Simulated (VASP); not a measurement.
# How U changes MnAs, part 2 of 3

What does DFT+U do to MnAs? The start is a cell from a database of measured crystal structures.

VASP 6.6.1, plane waves and PAW; the level of theory is named at each step.

Still holding for the runs below: The magnetic state follows from one typed start and may not be the lowest. The k-mesh is coarse for a metal.

So far, largest spin moment in the PAW sphere (μB): step 2 (series over U, start order fm, U 0) 3.21; step 3 (series over U, start order AFM, U 0) 3.00.

The database entry behind the starting cell differs from later determinations by our own check (0.1 to 0.3 % short, probably kX units), so it need not match the best structure at ambient conditions.

**4. Series over U, start order fm, U 3**

This step: PBEsol, DFT+U (Mn d 3 eV), spin-polarised from a ferromagnetic start; plane waves and PAW (As, Mn_pv) (VASP 6.6.1).

The input, INCAR:

```
SYSTEM = MnAs
PREC = Accurate
ENCUT = 350
EDIFF = 1E-06
NELM = 150
ISMEAR = 0
SIGMA = 0.05
LREAL = .FALSE.
ALGO = Normal
GGA = PS
NBANDS = 27
ISPIN = 2
MAGMOM = 0 0 4 4
LDAU = .TRUE.
LDAUTYPE = 2
LDAUL = -1 2
LDAUU = 0 3
LDAUJ = 0 0
LDAUPRINT = 1
LASPH = .TRUE.
LMAXMIX = 4
LORBIT = 11
LWAVE = .FALSE.
LCHARG = .FALSE.
AMIX = 0.2
BMIX = 1E-04
AMIX_MAG = 0.8
BMIX_MAG = 1E-04
NEDOS = 1200
```

The input, POSCAR:

```
MnAs
1.0
    3.7100000000      0.0000000000      0.0000000000
   -1.8550000000      3.2129542480      0.0000000000
    0.0000000000      0.0000000000      5.6910000000
As Mn
2 2
Direct
    0.6666666667      0.3333333333      0.7500000000
    0.3333333333      0.6666666667      0.2500000000
    0.0000000000      0.0000000000      0.5000000000
    0.0000000000      0.0000000000      0.0000000000
```

The input, KPOINTS:

```
Automatic mesh
0
Gamma
5 5 3
0 0 0
```

PAW data sets: As and Mn_pv (PBE family, release 64).

Command:

```console
> mpirun -np 1 vasp_std
```

The program printed:

```text
[... set-up lines as in an earlier step ...]
 entering main loop
       N       E                     dE             d eps       ncg     rms          rms(c)
DAV:   1     0.278196449636E+03    0.27820E+03   -0.16407E+04  1216   0.110E+03
DAV:   2    -0.116724752612E+02   -0.28987E+03   -0.27790E+03  1095   0.340E+02
DAV:   3    -0.276636501476E+02   -0.15991E+02   -0.15677E+02  1224   0.878E+01
DAV:   4    -0.279538833392E+02   -0.29023E+00   -0.28866E+00  1245   0.114E+01
[...]
DAV:  12    -0.266851402337E+02   -0.33674E-04   -0.34034E-04  1177   0.122E-01    0.657E-02
DAV:  13    -0.266851375672E+02    0.26665E-05   -0.81635E-05  1184   0.509E-02    0.284E-02
DAV:  14    -0.266851382297E+02   -0.66248E-06   -0.64240E-06  1174   0.193E-02
   1 F= -.26685138E+02 E0= -.26684062E+02  d E =-.215334E-02  mag=     7.4203
```

The job ended after 12 s (1 MPI rank of Intel Xeon 6975P-C (Granite Rapids), shared host; peak memory 0.17 GiB).

From OUTCAR (step 4):

```text
  Total        1.0368308      1.0368308      1.4196866      0.0000000      0.0000000      0.0000000
  in kB       24.4878931     24.4878931     33.5301903      0.0000000      0.0000000      0.0000000
  external PRESSURE =      27.5019922 kB  Pullay stress =       0.0000000 kB

 POSITION                                       TOTAL-FORCE (eV/Angst)
 -----------------------------------------------------------------------------------
      1.85500      1.07098      4.26825         0.000000     -0.000000      0.000000
     -0.00000      2.14197      1.42275        -0.000000      0.000000      0.000000
      0.00000      0.00000      2.84550         0.000000      0.000000      0.000000
      0.00000      0.00000      0.00000        -0.000000      0.000000      0.000000
 -----------------------------------------------------------------------------------
    total drift:                               -0.000000      0.000000     -0.000000

  FREE ENERGIE OF THE ION-ELECTRON SYSTEM (eV)
  ---------------------------------------------------
  free  energy   TOTEN  =       -26.6851382297 eV

  energy  without entropy=      -26.6829848903  energy(sigma->0) =      -26.68406156

 magnetization (x)
# of ion       s       p       d       tot
------------------------------------------
    1        0.014  -0.221   0.008  -0.199
    2        0.014  -0.221   0.008  -0.199
    3        0.039   0.029   3.823   3.891
    4        0.039   0.029   3.823   3.891
--------------------------------------------------
tot          0.106  -0.384   7.662   7.384

[... 2 parts as in an earlier step ...]

[... 1 further part left out ...]
[key lines of the parts left out:]
E-fermi :   7.0064
```

A U on the itinerant d states of such a compound is hard to justify; it moves the bands at the Fermi level and favours large moments.

Spin moment in the PAW sphere by atom:

```
atom  spin moment in the PAW sphere (μB)
 As1                               -0.20
 As2                               -0.20
 Mn3                                3.89
 Mn4                                3.89
```

Energy at zero smearing: -26.68406 eV.

**5. Series over U, start order AFM, U 3**

This step: PBEsol, DFT+U (Mn d 3 eV), spin-polarised from an antiferromagnetic start; plane waves and PAW (As, Mn_pv) (VASP 6.6.1).

INCAR, as its differences from that of step 4:

```diff
@@ -12,3 +12,3 @@
 ISPIN = 2
-MAGMOM = 0 0 4 4
+MAGMOM = 0 0 4 -4
 LDAU = .TRUE.
```

POSCAR is that of step 4.

KPOINTS is that of step 4.

Command:

```console
> mpirun -np 1 vasp_std
```

The program printed:

```text
[... set-up lines as in an earlier step ...]
 entering main loop
       N       E                     dE             d eps       ncg     rms          rms(c)
DAV:   1     0.278471950029E+03    0.27847E+03   -0.16297E+04  1216   0.108E+03
DAV:   2    -0.113979277035E+02   -0.28987E+03   -0.27898E+03  1095   0.340E+02
DAV:   3    -0.275708435622E+02   -0.16173E+02   -0.15855E+02  1231   0.890E+01
DAV:   4    -0.278694753794E+02   -0.29863E+00   -0.29767E+00  1236   0.118E+01
[...]
DAV:  14    -0.263821054296E+02   -0.18982E-04   -0.58172E-05  1234   0.528E-02    0.206E-02
DAV:  15    -0.263821031958E+02    0.22338E-05   -0.15265E-05  1285   0.301E-02    0.894E-03
DAV:  16    -0.263821037736E+02   -0.57787E-06   -0.37614E-06   894   0.179E-02
   1 F= -.26382104E+02 E0= -.26380722E+02  d E =-.276371E-02  mag=    -0.0000
```

Elapsed: 13 s, on 1 MPI rank; peak memory 0.17 GiB.

From OUTCAR (step 5):

```text
  Total        0.9916043      0.9916043      1.3478079      0.0000000      0.0000000      0.0000000
  in kB       23.4197344     23.4197344     31.8325591      0.0000000      0.0000000      0.0000000
  external PRESSURE =      26.2240093 kB  Pullay stress =       0.0000000 kB

 POSITION                                       TOTAL-FORCE (eV/Angst)
 -----------------------------------------------------------------------------------
      1.85500      1.07098      4.26825         0.000000     -0.000000      0.000000
     -0.00000      2.14197      1.42275        -0.000000     -0.000000      0.000000
      0.00000      0.00000      2.84550         0.000000      0.000000      0.000000
      0.00000      0.00000      0.00000        -0.000000      0.000000      0.000000
 -----------------------------------------------------------------------------------
    total drift:                               -0.000000      0.000000     -0.000000

  FREE ENERGIE OF THE ION-ELECTRON SYSTEM (eV)
  ---------------------------------------------------
  free  energy   TOTEN  =       -26.3821037736 eV

  energy  without entropy=      -26.3793400617  energy(sigma->0) =      -26.38072192

 magnetization (x)
# of ion       s       p       d       tot
------------------------------------------
    1        0.000   0.000   0.000   0.000
    2        0.000   0.000  -0.000  -0.000
    3        0.038   0.046   3.814   3.898
    4       -0.038  -0.046  -3.814  -3.898
--------------------------------------------------
tot         -0.000   0.000  -0.000  -0.000

[... 2 parts as in an earlier step ...]

[... 1 further part left out ...]
[key lines of the parts left out:]
E-fermi :   6.6682
```

Energy at zero smearing: -26.38072 eV.

The run ends at a pressure of 2.62 GPa.

**6. Series over U, start order fm, U 4**

This step: PBEsol, DFT+U (Mn d 4 eV), spin-polarised from a ferromagnetic start; plane waves and PAW (As, Mn_pv) (VASP 6.6.1).

INCAR, as its differences from that of step 5:

```diff
@@ -12,3 +12,3 @@
 ISPIN = 2
-MAGMOM = 0 0 4 -4
+MAGMOM = 0 0 4 4
 LDAU = .TRUE.
@@ -16,3 +16,3 @@
 LDAUL = -1 2
-LDAUU = 0 3
+LDAUU = 0 4
 LDAUJ = 0 0
```

POSCAR is that of step 5.

KPOINTS is that of step 5.

Command:

```console
> mpirun -np 1 vasp_std
```

The program printed:

```text
[... set-up lines as in an earlier step ...]
 entering main loop
       N       E                     dE             d eps       ncg     rms          rms(c)
DAV:   1     0.280052209940E+03    0.28005E+03   -0.16416E+04  1216   0.110E+03
DAV:   2    -0.100191682192E+02   -0.29007E+03   -0.27803E+03  1095   0.340E+02
DAV:   3    -0.259884075112E+02   -0.15969E+02   -0.15648E+02  1229   0.879E+01
DAV:   4    -0.262734819936E+02   -0.28507E+00   -0.28317E+00  1237   0.114E+01
[...]
DAV:  14    -0.257618406280E+02   -0.28157E-04   -0.45814E-05  1167   0.571E-02    0.314E-02
DAV:  15    -0.257618534527E+02   -0.12825E-04   -0.15908E-05  1233   0.274E-02    0.192E-02
DAV:  16    -0.257618540411E+02   -0.58842E-06   -0.47383E-06  1043   0.175E-02
   1 F= -.25761854E+02 E0= -.25759578E+02  d E =-.455188E-02  mag=     7.9064
```

The job ended after 13 s (1 MPI rank; peak memory 0.17 GiB).

OUTCAR, selected parts (step 6):

```text
  Total        3.0395192      3.0395192      3.7646600      0.0000000     -0.0000000      0.0000000
  in kB       71.7874343     71.7874343     88.9138271      0.0000000     -0.0000000      0.0000000
  external PRESSURE =      77.4962319 kB  Pullay stress =       0.0000000 kB

 POSITION                                       TOTAL-FORCE (eV/Angst)
 -----------------------------------------------------------------------------------
      1.85500      1.07098      4.26825        -0.000000      0.000000      0.000000
     -0.00000      2.14197      1.42275         0.000000     -0.000000      0.000000
      0.00000      0.00000      2.84550        -0.000000      0.000000      0.000000
      0.00000      0.00000      0.00000        -0.000000      0.000000      0.000000
 -----------------------------------------------------------------------------------
    total drift:                               -0.000000      0.000000     -0.000000

  FREE ENERGIE OF THE ION-ELECTRON SYSTEM (eV)
  ---------------------------------------------------
  free  energy   TOTEN  =       -25.7618540411 eV

  energy  without entropy=      -25.7573021623  energy(sigma->0) =      -25.75957810

 magnetization (x)
# of ion       s       p       d       tot
------------------------------------------
    1        0.017  -0.229   0.010  -0.202
    2        0.017  -0.229   0.010  -0.202
    3        0.045   0.034   4.028   4.107
    4        0.045   0.034   4.028   4.107
--------------------------------------------------
tot          0.124  -0.392   8.076   7.809

[... 2 parts as in an earlier step ...]

[... 1 further part left out ...]
[key lines of the parts left out:]
E-fermi :   7.0462
```

Spin moment in the PAW sphere by atom:

```
atom  spin moment in the PAW sphere (μB)
 As1                               -0.20
 As2                               -0.20
 Mn3                                4.11
 Mn4                                4.11
```

Energy at zero smearing: -25.75958 eV.

The run ends at a pressure of 7.75 GPa.

**7. Series over U, start order AFM, U 4**

This step: PBEsol, DFT+U (Mn d 4 eV), spin-polarised from an antiferromagnetic start; plane waves and PAW (As, Mn_pv) (VASP 6.6.1).

INCAR, as its differences from that of step 6:

```diff
@@ -12,3 +12,3 @@
 ISPIN = 2
-MAGMOM = 0 0 4 4
+MAGMOM = 0 0 4 -4
 LDAU = .TRUE.
```

POSCAR is that of step 6.

KPOINTS is that of step 6.

Command:

```console
> mpirun -np 1 vasp_std
```

The program printed:

```text
[... set-up lines as in an earlier step ...]
 entering main loop
       N       E                     dE             d eps       ncg     rms          rms(c)
DAV:   1     0.280360432384E+03    0.28036E+03   -0.16305E+04  1216   0.108E+03
DAV:   2    -0.970147399750E+01   -0.29006E+03   -0.27934E+03  1095   0.341E+02
DAV:   3    -0.258568705180E+02   -0.16155E+02   -0.15846E+02  1231   0.890E+01
DAV:   4    -0.261543168532E+02   -0.29745E+00   -0.29642E+00  1247   0.118E+01
[...]
DAV:  14    -0.254314513602E+02   -0.46501E-05   -0.42786E-05  1186   0.594E-02    0.272E-02
DAV:  15    -0.254314620747E+02   -0.10714E-04   -0.14760E-05  1205   0.306E-02    0.934E-03
DAV:  16    -0.254314626942E+02   -0.61947E-06   -0.50787E-06   956   0.272E-02
   1 F= -.25431463E+02 E0= -.25430396E+02  d E =-.213260E-02  mag=     0.0000
```

The job ended after 13 s (1 MPI rank; peak memory 0.17 GiB).

Parts of OUTCAR (step 7):

```text
  Total        2.4482992      2.4482992      2.5929951      0.0000000      0.0000000     -0.0000000
  in kB       57.8239884     57.8239884     61.2414193      0.0000000      0.0000000     -0.0000000
  external PRESSURE =      58.9631321 kB  Pullay stress =       0.0000000 kB

  FREE ENERGIE OF THE ION-ELECTRON SYSTEM (eV)
  ---------------------------------------------------
  free  energy   TOTEN  =       -25.4314626942 eV

  energy  without entropy=      -25.4293300989  energy(sigma->0) =      -25.43039640

 magnetization (x)
# of ion       s       p       d       tot
------------------------------------------
    1        0.000   0.000   0.000   0.000
    2        0.000   0.000   0.000   0.000
    3        0.039   0.050   3.969   4.058
    4       -0.039  -0.050  -3.969  -4.058
--------------------------------------------------
tot         -0.000   0.000  -0.000  -0.000

[... 3 parts as in an earlier step ...]

[... 1 further part left out ...]
[key lines of the parts left out:]
E-fermi :   6.6841
```

Spin moment in the PAW sphere by atom:

```
atom  spin moment in the PAW sphere (μB)
 As1                                0.00
 As2                                0.00
 Mn3                                4.06
 Mn4                               -4.06
```

Energy at zero smearing: -25.43040 eV.

The run ends at a pressure of 5.90 GPa.

**8. Series over U, start order fm, U 4 (run 2)**

This step: PBEsol, DFT+U (Mn d 4 eV), spin-polarised from a ferromagnetic start; plane waves and PAW (As, Mn_pv) (VASP 6.6.1).

INCAR, as its differences from that of step 7:

```diff
@@ -12,8 +12,8 @@
 ISPIN = 2
-MAGMOM = 0 0 4 -4
+MAGMOM = 0 0 4 4
 LDAU = .TRUE.
-LDAUTYPE = 2
+LDAUTYPE = 4
 LDAUL = -1 2
 LDAUU = 0 4
-LDAUJ = 0 0
+LDAUJ = 0 0.9
 LDAUPRINT = 1
```

POSCAR is that of step 7.

KPOINTS is that of step 7.

Command:

```console
> mpirun -np 1 vasp_std
```

The program printed:

```text
[... set-up lines as in an earlier step ...]
 entering main loop
       N       E                     dE             d eps       ncg     rms          rms(c)
DAV:   1     0.277944730660E+03    0.27794E+03   -0.16396E+04  1216   0.109E+03
DAV:   2    -0.102855632681E+02   -0.28823E+03   -0.27578E+03  1095   0.339E+02
DAV:   3    -0.264094597905E+02   -0.16124E+02   -0.15732E+02  1219   0.881E+01
DAV:   4    -0.267170451810E+02   -0.30759E+00   -0.30597E+00  1207   0.117E+01
[...]
DAV:  15    -0.256697590909E+02   -0.13098E-04   -0.18139E-05  1134   0.322E-02    0.283E-02
DAV:  16    -0.256697658630E+02   -0.67721E-05   -0.94481E-06  1276   0.231E-02    0.803E-03
DAV:  17    -0.256697659859E+02   -0.12290E-06   -0.24882E-06   813   0.109E-02
   1 F= -.25669766E+02 E0= -.25669200E+02  d E =-.113117E-02  mag=     7.3338
```

Elapsed: 14 s, on 1 MPI rank; peak memory 0.16 GiB.

Parts of OUTCAR (step 8):

```text
  Total        0.1319715      0.1319715     -0.0173871     -0.0000000      0.0000000      0.0000000
  in kB        3.1169055      3.1169055     -0.4106500     -0.0000000      0.0000000      0.0000000
  external PRESSURE =       1.9410536 kB  Pullay stress =       0.0000000 kB

  FREE ENERGIE OF THE ION-ELECTRON SYSTEM (eV)
  ---------------------------------------------------
  free  energy   TOTEN  =       -25.6697659859 eV

  energy  without entropy=      -25.6686348208  energy(sigma->0) =      -25.66920040

 magnetization (x)
# of ion       s       p       d       tot
------------------------------------------
    1        0.023  -0.151   0.008  -0.120
    2        0.023  -0.151   0.008  -0.120
    3        0.010  -0.001   3.748   3.758
    4        0.010  -0.001   3.748   3.758
--------------------------------------------------
tot          0.067  -0.302   7.512   7.276

[... 3 parts as in an earlier step ...]

[... 1 further part left out ...]
[key lines of the parts left out:]
E-fermi :   6.9512
```

Spin moment in the PAW sphere by atom:

```
atom  spin moment in the PAW sphere (μB)
 As1                               -0.12
 As2                               -0.12
 Mn3                                3.76
 Mn4                                3.76
```

Energy at zero smearing: -25.66920 eV.

The run ends at a pressure of 0.19 GPa.

**9. Series over U, start order AFM, U 4 (run 2)**

This step: PBEsol, DFT+U (Mn d 4 eV), spin-polarised from an antiferromagnetic start; plane waves and PAW (As, Mn_pv) (VASP 6.6.1).

INCAR, as its differences from that of step 8:

```diff
@@ -12,3 +12,3 @@
 ISPIN = 2
-MAGMOM = 0 0 4 4
+MAGMOM = 0 0 4 -4
 LDAU = .TRUE.
```

POSCAR is that of step 8.

KPOINTS is that of step 8.

Command:

```console
> mpirun -np 1 vasp_std
```

The program printed:

```text
[... set-up lines as in an earlier step ...]
 entering main loop
       N       E                     dE             d eps       ncg     rms          rms(c)
DAV:   1     0.278197411011E+03    0.27820E+03   -0.16281E+04  1216   0.108E+03
DAV:   2    -0.102436109612E+02   -0.28844E+03   -0.27655E+03  1095   0.338E+02
DAV:   3    -0.264177592923E+02   -0.16174E+02   -0.15772E+02  1206   0.881E+01
DAV:   4    -0.267228059583E+02   -0.30505E+00   -0.30287E+00  1220   0.118E+01
[...]
DAV:  15    -0.253894710317E+02   -0.47635E-04   -0.12672E-04  1276   0.745E-02    0.182E-02
DAV:  16    -0.253894727085E+02   -0.16768E-05   -0.72660E-06  1102   0.198E-02    0.970E-03
DAV:  17    -0.253894725599E+02    0.14862E-06   -0.27046E-06   674   0.830E-03
   1 F= -.25389473E+02 E0= -.25387316E+02  d E =-.431378E-02  mag=     0.0000
```

Wall time 14 s (1 MPI rank); peak memory 0.17 GiB.

OUTCAR, selected parts (step 9):

```text
  Total       -0.2124579     -0.2124579      0.3211554      0.0000000     -0.0000000      0.0000000
  in kB       -5.0178359     -5.0178359      7.5850547      0.0000000     -0.0000000      0.0000000
  external PRESSURE =      -0.8168723 kB  Pullay stress =       0.0000000 kB

 POSITION                                       TOTAL-FORCE (eV/Angst)
 -----------------------------------------------------------------------------------
      1.85500      1.07098      4.26825        -0.000000      0.000000      0.000000
     -0.00000      2.14197      1.42275         0.000000      0.000000      0.000000
      0.00000      0.00000      2.84550        -0.000000      0.000000      0.000000
      0.00000      0.00000      0.00000        -0.000000      0.000000      0.000000
 -----------------------------------------------------------------------------------
    total drift:                               -0.000000      0.000000     -0.000000

  FREE ENERGIE OF THE ION-ELECTRON SYSTEM (eV)
  ---------------------------------------------------
  free  energy   TOTEN  =       -25.3894725599 eV

  energy  without entropy=      -25.3851587776  energy(sigma->0) =      -25.38731567

 magnetization (x)
# of ion       s       p       d       tot
------------------------------------------
    1        0.000   0.000  -0.000  -0.000
    2        0.000   0.000   0.000   0.000
    3        0.006   0.009   3.713   3.729
    4       -0.006  -0.009  -3.713  -3.729
--------------------------------------------------
tot          0.000   0.000   0.000   0.000

[... 2 parts as in an earlier step ...]

[... 1 further part left out ...]
[key lines of the parts left out:]
E-fermi :   6.5838
```

Energy at zero smearing: -25.38732 eV.

The run ends at a pressure of -0.08 GPa.

(Part 2 of 3 ends here.)

[Lines on the potential files, build, host, timing and source positions are cut from VASP's logs without a mark.]

[Logs are printed without paths, hosts, clocks, repeated set-up lines and the standing remarks that a program may print on its own settings, such as how far it seeks lower states.]

[Hosts, paths, dates, database ids (printed as entryN), source tags and the programs' standing remarks are cut or masked in the printed files.]

[Runs that stopped without an error message from VASP are left out.]

[In band tables of VASP the shares of atoms and orbitals are scaled to a sum of 1 inside the atoms' spheres.]
